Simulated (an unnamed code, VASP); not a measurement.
# Cross-check of HgS (Metacinnabar) between VASP and the unnamed code, part 2 of 2

Wanted: the spread between two codes on one cell, functional and k mesh. The cell is taken from a series of VASP runs on this material, whose earlier steps may have relaxed, scaled or displaced it; both programs get it as it stands.

VASP 6.6.1 and the unnamed code.

So far. Step 2 (VASP: band structure, HSE06, spin-orbit coupling): The k-mesh is coarse for exact exchange; levels may shift by about 0.1 eV on a finer one.

## 3. The unnamed code: band structure, HSE06, spin-orbit coupling

Level of this step: the unnamed code beside VASP: Kohn-Sham DFT, plane waves, HSE06, spin-orbit coupling (unnamed code).

The unnamed code runs on its fully relativistic PAW (standard-fr) files.

The same cell, functional, mesh and smearing now go to the unnamed code, which takes its cutoff from its data sets.

The input, input.yaml:

```yaml
crystal:
  lattice:
    - [0.0, 2.92585, 2.92585]
    - [2.92585, 0.0, 2.92585]
    - [2.92585, 2.92585, 0.0]
  atoms:
    - { symbol: Hg, position: [0.0, 0.0, 0.0] }
    - { symbol: S, position: [0.75, 0.75, 0.75] }
hamiltonian:
  xc: { exchange: pbe, correlation: pbe, exx: { coeff: 0.25, omega: 0.2 } }
  pseudopotentials: { kind: paw_fr }
magnetization:
  noncollinear: true
  spin_orbit: true
kpoints:
  mp_grid: { grid: [4, 4, 4] }
  band_path:
    path:
      - [0.0, 0.0, 0.0]
      - [0.5, 0.0, 0.5]
      - [0.5, 0.22222, 0.72222]
      - [0.40278, 0.34722, 0.75]
      - [0.125, 0.125, 0.25]
      - [0.27778, 0.27778, 0.27778]
      - [0.55556, 0.38889, 0.55556]
      - [0.58333, 0.25, 0.66667]
      - [0.5, 0.30556, 0.69444]
      - [0.48611, 0.48611, 0.52778]
      - [0.625, 0.25, 0.625]
      - [0.5, 0.0, 0.5]
    npoints: 1
scf:
  occupations: { method: gaussian, width: 0.03 }
  n_extra_bands: 14
output:
  forces: true
  stress: true
  eigenvalues: true
```

Started as:

```
$ dft run input.yaml --threads 4 --pin off --max-ram 9216MiB --backend cpu --events-out ev --progress --plain --runs-dir out
```

Numbers of over 12 decimals in the logs are rounded to 6 here.

The log of the run:

```text
Warning: output.stress: scf.convergence.dr2_threshold = 1e-7 eV (the SCF's general default) is looser than the 2e-10 eV advised for a printed stress (1e-10 eV for each atom of the cell: 2). What an SCF threshold leaves in a stress goes as its square root, and in the free energy as the threshold itself, and one threshold admits the most on a small cell: [figures from the program's tests cut] Set scf.convergence.dr2_threshold to 2e-10 eV or tighter. The threshold is an SCF's pass mark: one that does not reach it within its budget of iterations ends unconverged, or closes short of it on a stop that the run arms, and scf.convergence.dr2_threshold's page says what that costs each kind of run
Warning: output.stress: scf.exx.energy_threshold = 1e-6 eV is looser than the 2e-8 eV advised for a stress under a hybrid functional (1e-8 eV for each atom of the cell: 2). Every SCF of the exchange loop can meet its threshold on dr2 while the loop round them stops early: no threshold on dr2 bounds what that leaves in the stress. Set scf.exx.energy_threshold to 2e-8 eV or tighter. The threshold is the loop's pass mark: a loop that does not reach it within its budget of cycles ends unconverged, and scf.exx.energy_threshold's page has the law
scf.n_extra_bands = 14 over 26 filled bands (N_el = 26.0): the run solves 40 bands
Engine: dft, aarch64-unknown-linux-gnu
Pseudopotentials: kind: paw_fr
Pseudopotential: Hg, paw_fr, valence charge 20, recommended cutoff 420 eV (normal), Hg.paw#standard-fr
Pseudopotential: S, paw_fr, valence charge 6, recommended cutoff 420 eV (normal), S.paw#standard-fr
Functional definition: unnamed
  parameter a_1 = 0.25
  parameter omega_1 = 0.2/angstrom
  exchange = pbe_x + (-a_1)*pbe_x_sr(omega_1) + a_1*exact_x_sr(omega_1)
  correlation = pbe_c
non-collinear run that drives no moment, with spin-orbit: no starting moment large enough to seed its density (crystal.atoms[].spin), no starting occupations that ask for one, no magnetisation constraint and no magnetic field, so the semilocal B_xc is pinned to zero
Crystal: 2 atoms, lattice volume = 50.094 Å³
Basis set: ecut = 420 eV, 941 PW (Γ), exchange–correlation on 60×60×60 points (8 copies of the dense FFT grid, shifted against one another)
Bands: 40, of which v1, the nominal top of the filled ones, is band 26 counted from 1 (25 counted from 0)
Symmetry: 24 space group operations + 24 with time reversal
Magnetic group: BNS 216.75 (UNI 1577), of the structure as read, at distance tolerance 3.7e-5 Å
k-points: 8 of 64 (time reversal used)
Projection manifold: j_resolved (fully-relativistic pseudo-atomic orbitals)
Non-local potential: Hg, projectors of the file, l = 0: 3, l = 1: 4, l = 2: 4, l = 3: 2
Non-local potential: S, projectors of the file, l = 0: 2, l = 1: 4, l = 2: 4
PAW form: soft (Blöchl's): semilocal exchange-correlation on the pseudo side does not see the compensation charge
PAW frozen core: Hg, regenerated for the run's functional, and the local potential with it (the file was generated under x = pbe(κ = 0.804, μ = 0.219515), c = pbe(β = 0.066725))
PAW frozen core: S, regenerated for the run's functional, and the local potential with it (the file was generated under x = pbe(κ = 0.804, μ = 0.219515), c = pbe(β = 0.066725))
PAW one-centre angular grid: Hg, 590 points (default); XC on 96 Gauss nodes
PAW one-centre angular grid: S, 110 points (default); XC on 64 Gauss nodes
Initial density: superposition of atomic densities (chi_scale 0.1, normalization cell, long waves kept (reshape's long-wave potential 0.00 eV rms))
Initial wavefunctions: pseudopotential atomic-orbital guess
Functional: x = pbe(κ = 0.804, μ = 0.219515), c = pbe(β = 0.066725), warm-up for x = pbe(κ = 0.804, μ = 0.219515) + 0.25 (exact − pbe) at short range (hse, ω = 0.2 Å⁻¹), c = pbe(β = 0.066725)
SCF iter   1: F=—  HF=-14756.401479 eV  |F-HF|=—  |Δ(HF+E_count)|=         —  Δρ=2.50e-2  dr2=2.77e-1  dr2_m=0.00e0 (ungated)  ethr=1.00e-1  |M|=0.00e0 ∫|m|=0.00e0 μB  |m|>n=0.0e0 m-floor=0.0e0 τ_xc=0.0e0  β_m=0.30  ⟨swp⟩=6.6  Hψ=1074  notcnv=0
preconditioner: auto → none  [insulator: Δε(μ)=0.146 eV  Ē_g=13.824 eV  σ=0.030 eV  W_gap=1.00  n_scr=14 (ndim 8)  ℏωp=22.3 eV  f_vac=0.095  D(μ)=0.00/eV (n_scr^D=0)]
SCF iter   2: F=—  HF=-14756.371808 eV  |F-HF|=—  |Δ(HF+E_count)|=   2.97e-2  Δρ=1.59e-2  dr2=5.82e-2  dr2_m=0.00e0 (ungated)  ethr=1.07e-3  |M|=0.00e0 ∫|m|=0.00e0 μB  |m|>n=0.0e0 m-floor=0.0e0 τ_xc=0.0e0  β_m=0.42  ⟨swp⟩=5.0  Hψ=884  notcnv=0
SCF iter   3: F=—  HF=-14756.369165 eV  |F-HF|=—  |Δ(HF+E_count)|=   2.64e-3  Δρ=6.52e-3  dr2=9.72e-3  dr2_m=0.00e0 (ungated)  ethr=2.24e-4  |M|=0.00e0 ∫|m|=0.00e0 μB  |m|>n=0.0e0 m-floor=0.0e0 τ_xc=0.0e0  β_m=0.51  ⟨swp⟩=4.0  Hψ=663  notcnv=0
iter 4 solved again at ethr=4.89e-7 eV; its pass at ethr=3.74e-5 eV (dr2=1.27e-4 eV) is discarded
SCF iter   4: F=—  HF=-14756.369665 eV  |F-HF|=—  |Δ(HF+E_count)|=   4.99e-4  Δρ=7.69e-4  dr2=1.30e-4  dr2_m=0.00e0 (ungated)  ethr=4.89e-7  |M|=0.00e0 ∫|m|=0.00e0 μB  |m|>n=0.0e0 m-floor=0.0e0 τ_xc=0.0e0  β_m=0.51  ⟨swp⟩=3.0  Hψ=1332  notcnv=0
[...]
Frozen-core exchange: fock
SCF iter   1: F=—  HF=-14734.915371 eV  |F-HF|=—  |Δ(HF+E_count)|=         —  Δρ=8.42e-3  dr2=2.48e-2  dr2_m=0.00e0 (ungated)  ethr=6.97e-9  |M|=0.00e0 ∫|m|=0.00e0 μB  |m|>n=0.0e0 m-floor=0.0e0 τ_xc=0.0e0  β_m=0.30  ⟨swp⟩=11.5  Hψ=2025  notcnv=0
preconditioner: auto → none  [insulator: Δε(μ)=0.201 eV  Ē_g=15.909 eV  σ=0.030 eV  W_gap=1.00  n_scr=14 (ndim 8)  ℏωp=22.3 eV  f_vac=0.119  D(μ)=0.00/eV (n_scr^D=0)]
SCF iter   2: F=—  HF=-14734.908235 eV  |F-HF|=—  |Δ(HF+E_count)|=   7.14e-3  Δρ=3.57e-3  dr2=5.54e-3  dr2_m=0.00e0 (ungated)  ethr=6.97e-9  |M|=0.00e0 ∫|m|=0.00e0 μB  |m|>n=0.0e0 m-floor=0.0e0 τ_xc=0.0e0  β_m=0.44  ⟨swp⟩=5.0  Hψ=1297  notcnv=0
SCF iter   3: F=—  HF=-14734.920451 eV  |F-HF|=—  |Δ(HF+E_count)|=   1.22e-2  Δρ=1.78e-3  dr2=1.02e-3  dr2_m=0.00e0 (ungated)  ethr=6.97e-9  |M|=0.00e0 ∫|m|=0.00e0 μB  |m|>n=0.0e0 m-floor=0.0e0 τ_xc=0.0e0  β_m=0.44  ⟨swp⟩=5.1  Hψ=1287  notcnv=0
SCF iter   4: F=—  HF=-14734.920172 eV  |F-HF|=—  |Δ(HF+E_count)|=   2.79e-4  Δρ=4.71e-4  dr2=6.67e-5  dr2_m=0.00e0 (ungated)  ethr=6.97e-9  |M|=0.00e0 ∫|m|=0.00e0 μB  |m|>n=0.0e0 m-floor=0.0e0 τ_xc=0.0e0  β_m=0.63  ⟨swp⟩=4.5  Hψ=1019  notcnv=0
SCF iter   5: F=-14734.920307 eV  HF=-14734.920307 eV  |F-HF|=5.41e-7  |Δ(HF+E_count)|=   1.35e-4  Δρ=9.53e-5  dr2=3.55e-6  dr2_m=0.00e0 (ungated)  ethr=6.97e-9  |M|=0.00e0 ∫|m|=0.00e0 μB  |m|>n=0.0e0 m-floor=0.0e0 τ_xc=0.0e0  ⟨swp⟩=4.2  Hψ=905  notcnv=0
SCF 2 stopped early in 5 iterations: F = -14734.920307 eV  dr2 = 3.55e-6
  greatest PAW one-centre occupation: 1.001 electrons in one spin orbital (limit 2), on the Hg atom at site 0 (counted from 0), in its partial waves of l = 0
hybrid outer 1: dexx = +1.531e-2 eV, tail = 3.33e-5 eV
Projection manifold: j_resolved (fully-relativistic pseudo-atomic orbitals)
Exchange kernel: α = 0.2500, screened, ω = 0.2000 Å⁻¹, Wigner–Seitz truncation, v(0) = 1108.5667 eV·Å³, q-mesh 4×4×4, nearest image of the exchange supercell L = 16.55 Å, pair-density grid 18×18×18, without the augmentation charges, whose exchange is taken in its separable form by FFT convolution over the k-point mesh (sized by the pseudopotential files, 24×24×24 at the most), smooth part of the exact exchange by density-matrix convolution
Frozen-core exchange: fock
SCF iter   1: F=—  HF=-14734.920312 eV  |F-HF|=—  |Δ(HF+E_count)|=         —  Δρ=6.18e-5  dr2=1.38e-6  dr2_m=0.00e0 (ungated)  ethr=6.41e-7  |M|=0.00e0 ∫|m|=0.00e0 μB  |m|>n=0.0e0 m-floor=0.0e0 τ_xc=0.0e0  β_m=0.30  ⟨swp⟩=4.9  Hψ=803  notcnv=0
preconditioner: auto → none  [insulator: Δε(μ)=0.425 eV  Ē_g=15.843 eV  σ=0.030 eV  W_gap=1.00  n_scr=14 (ndim 8)  ℏωp=22.3 eV  f_vac=0.129  D(μ)=0.00/eV (n_scr^D=0)]
SCF iter   2: F=—  HF=-14734.920312 eV  |F-HF|=—  |Δ(HF+E_count)|=   2.86e-7  Δρ=2.71e-5  dr2=1.13e-7  dr2_m=0.00e0 (ungated)  ethr=4.43e-9  |M|=0.00e0 ∫|m|=0.00e0 μB  |m|>n=0.0e0 m-floor=0.0e0 τ_xc=0.0e0  β_m=0.65  ⟨swp⟩=3.0  Hψ=656  notcnv=0
SCF iter   3: F=—  HF=-14734.920312 eV  |F-HF|=—  |Δ(HF+E_count)|=   1.32e-7  Δρ=9.26e-6  dr2=2.45e-8  dr2_m=0.00e0 (ungated)  ethr=3.84e-10  |M|=0.00e0 ∫|m|=0.00e0 μB  |m|>n=0.0e0 m-floor=0.0e0 τ_xc=0.0e0  β_m=0.65  ⟨swp⟩=4.0  Hψ=642  notcnv=0  defer=5
SCF iter   4: F=-14734.920312 eV  HF=-14734.920312 eV  |F-HF|=1.13e-10  |Δ(HF+E_count)|=   6.80e-9  Δρ=1.48e-6  dr2=4.72e-10  dr2_m=0.00e0 (ungated)  ethr=8.74e-11  |M|=0.00e0 ∫|m|=0.00e0 μB  |m|>n=0.0e0 m-floor=0.0e0 τ_xc=0.0e0  ⟨swp⟩=3.0  Hψ=698  notcnv=0
SCF 3 converged in 4 iterations: F = -14734.920312 eV  dr2 = 4.72e-10
  Residual-converged pass: ⟨swp⟩=2.0  Hψ=511  notcnv=0  max |occ|·‖R‖ = 2.2e-6 eV (tolerance 2.4e-6 eV)  dr2=4.81e-10  dr2_m=0.00e0 (ungated)  dr2_onsite=3.53e-11  max |Δocc| = 3.3e-31
hybrid outer 2: dexx = +2.800e-7 eV, tail = 1.77e-8 eV, Δε = 1.70e-3 eV (about 4.29e-5 eV left of the loop's levels)
NSCF: frozen V_eff on 12 k-points
hybrid SCF converged: 2 outer / 9 inner (+6 warm-up), last move |dexx| = 2.80e-7 eV, tail = 1.77e-8 eV
Magnetization: |M| = 0.0000 μB,  M = (+0.0000, +0.0000, +0.0000) μB
Absolute magnetization: 0.0000 μB (∫|m|)
  site 0: m = (+0.0000, +0.0000, +0.0000) μB, |m| = 0.0000 μB  (R = 1.05 Å)
  site 1: m = (+0.0000, +0.0000, +0.0000) μB, |m| = 0.0000 μB  (R = 1.05 Å)
Free energy (F): -14734.920312 eV
Frozen-core exchange: fock
Harris-Foulkes:  -14734.920312 eV  (|F-HF|=1.13e-10)
Internal energy: -14734.920312 eV  (E = F + TS)
E sigma→0 (E₀):  -14734.920312 eV
Fermi energy:    8.026751 eV
--- Per-component energies (eV) ---
  E_band       = -557.513033
  E_kinetic    = 709.986998
  E_local      = -3423.932682  (includes V_loc(G=0)·N_el)
  E_nonlocal   = 88.378012
  E_hartree    = 1458.746518
  E_xc         = -253.152580
  E_vxc        = -277.269203  (∫ρ·V_xc dr)
  E_exx        = -89.335036  (= α·E_x^exact, valence–valence)
  E_paw        = -10527.384564  (= ΣΔE_a)
  E_vpaw       = -393.499898  (= ΣTr[D̂ρ^β])
  E_aug_tail   = 0.000913  (compensation charges beyond the density's cutoff)
  E_ewald      = -2696.337119
  E_core_change = -1.890774  (= ΣΔE_core)
  E_smearing   = -0.000000  (= −TS)
  E_closure    = 0.000000  (closes the sum)
  Σ components = -14734.920312   (vs F -14734.920312, Δ=0.00e0)
--- Forces (eV/Å), atoms counted from 1 ---
  atom   1  Hg    -0.00000000     0.00000000     0.00000000
  atom   2  S      0.00000000    -0.00000000    -0.00000000
  max |Σ_I F_I| component: 2.22e-16 eV/Å
--- Stress (GPa, compression-positive) ---
        1.781615      -0.000000      -0.000000
       -0.000000       1.781615       0.000000
       -0.000000       0.000000       1.781615
  P = ⅓ Tr σ = 1.7816 GPa (17.816 kbar)
--- Band table (eV; the first three rows and the last of 8) ---
  k-point 0: bands = [... 22 lower, 7.7517, 7.7517, 7.8142, 7.8142, 8.2392, 8.2392, 13.7767, 13.7767, ... 10 higher]
  k-point 1: bands = [... 22 lower, 7.1325, 7.2199, 7.2199, 7.2910, 10.1073, 10.1073, 14.1831, 14.1831, ... 10 higher]
  k-point 2: bands = [... 22 lower, 6.6823, 6.6823, 6.6956, 6.6956, 10.3429, 10.3429, 15.1628, 15.1628, ... 10 higher]
  k-point 7: bands = [... 22 lower, 4.5276, 4.8697, 5.0656, 5.3811, 12.7823, 12.8217, 13.9555, 14.0607, ... 10 higher]
```

Run time: 63 s. Hardware: 4 threads of Arm Neoverse V2, shared host; peak memory 1 GiB.

## 4. Comparison

Known differences besides the potentials themselves: spin-orbit coupling enters by fully relativistic files in the unnamed code and inside the spheres in VASP; exact exchange at q = 0 is treated differently, which shows on coarse meshes; VASP keeps PBE cores, the unnamed code makes them for the functional; the data sets hold 26 valence electrons in the unnamed code (fully relativistic PAW (standard-fr) files) and 18 in VASP; the cutoff is 420 eV in the unnamed code and 350 eV in VASP; VASP takes a coarser grid for exact exchange (PRECFOCK = Fast). Total energies have different zeros and are not compared.

Both answers:

| quantity | unnamed code | VASP | difference |
| --- | --- | --- | --- |
| gap over the path points (eV) | 0.425 | 0.414 | +0.011 |

Levels at points of the path, from each program's valence-band top (eV; 8 filled, then empty):

| k (reciprocal lattice) | unnamed code | VASP |
| --- | --- | --- |
| 0.000 0.000 0.000 | -6.81 -6.81 -0.06 -0.06 -0.06 -0.06 0.00 0.00 0.42 0.42 5.96 5.96 7.41 7.41 | -6.82 -6.82 -0.08 -0.08 -0.08 -0.08 0.00 0.00 0.41 0.41 6.11 6.11 7.41 7.41 |
| 0.500 0.000 0.500 | -6.13 -6.13 -5.23 -5.23 -2.69 -2.69 -2.52 -2.52 4.19 4.19 4.24 4.24 9.66 9.66 | -6.14 -6.14 -5.26 -5.26 -2.68 -2.68 -2.54 -2.54 4.19 4.19 4.21 4.21 9.71 9.71 |
| 0.500 0.222 0.722 | -6.19 -5.84 -5.53 -5.45 -3.27 -2.93 -2.75 -2.43 4.94 4.98 6.03 6.07 7.55 8.22 | -6.21 -5.86 -5.56 -5.47 -3.25 -2.96 -2.76 -2.46 4.94 4.97 6.04 6.07 7.64 8.24 |
| 0.403 0.347 0.750 | -6.13 -5.98 -5.57 -5.39 -3.34 -3.02 -2.25 -2.09 4.40 4.45 5.66 5.69 8.79 9.01 | -6.14 -6.00 -5.59 -5.42 -3.33 -3.04 -2.25 -2.10 4.39 4.43 5.68 5.70 8.86 9.05 |
| 0.125 0.125 0.250 | -6.82 -6.65 -2.38 -2.27 -1.02 -0.87 -0.33 -0.24 2.26 2.35 5.93 6.17 7.07 7.33 | -6.83 -6.66 -2.40 -2.30 -1.01 -0.90 -0.34 -0.25 2.27 2.35 6.01 6.24 7.13 7.37 |
| 0.278 0.278 0.278 | -6.76 -6.58 -3.53 -3.53 -0.77 -0.69 -0.69 -0.61 2.38 2.38 6.53 6.53 7.39 7.39 | -6.77 -6.59 -3.55 -3.55 -0.79 -0.69 -0.69 -0.64 2.38 2.38 6.60 6.60 7.44 7.44 |
| 0.556 0.389 0.556 | -6.22 -6.13 -5.76 -5.61 -2.27 -2.03 -1.46 -1.38 3.50 3.57 6.56 6.78 7.87 8.26 | -6.24 -6.15 -5.78 -5.63 -2.27 -2.05 -1.46 -1.39 3.50 3.56 6.60 6.79 7.94 8.30 |
| 0.583 0.250 0.667 | -6.14 -5.96 -5.56 -5.39 -3.33 -3.00 -2.34 -2.13 4.50 4.55 5.70 5.73 8.53 8.85 | -6.16 -5.98 -5.58 -5.42 -3.32 -3.03 -2.34 -2.14 4.48 4.53 5.71 5.74 8.60 8.88 |
| 0.500 0.306 0.694 | -6.21 -5.99 -5.55 -5.33 -3.26 -2.94 -2.46 -2.13 4.78 4.80 6.18 6.32 7.21 7.81 | -6.22 -6.00 -5.58 -5.35 -3.25 -2.96 -2.46 -2.15 4.77 4.79 6.20 6.32 7.29 7.82 |
| 0.486 0.486 0.528 | -6.18 -6.13 -5.94 -5.92 -1.26 -1.19 -1.14 -1.13 2.60 2.64 7.24 7.41 7.85 7.95 | -6.19 -6.14 -5.96 -5.94 -1.26 -1.21 -1.14 -1.14 2.59 2.63 7.31 7.47 7.85 7.95 |

Among the levels compared at these points, filled levels agree within 30 meV and empty ones within 146 meV.

## 5. What came out

```
difference in gap over the path points (band structure, HSE06, spin-orbit coupling) : 0.011 eV
```

The difference in gap over the path points is 0.011 eV (band structure, HSE06, spin-orbit coupling), within the 0.08 eV picked in this series as the mark of a large difference. Such differences can come from data sets, numerical settings and the points named under the comparisons, not from the functional's error against experiment.

[Lines on the potential files, build, host, timing and source positions are cut from VASP's logs without a mark.]

[Logs are printed without paths, hosts, clocks, repeated set-up lines and the standing remarks that a program may print on its own settings, such as how far it seeks lower states.]

[Hosts, paths, dates, database ids (printed as entryN), source tags and the programs' standing remarks are cut or masked in the printed files.]
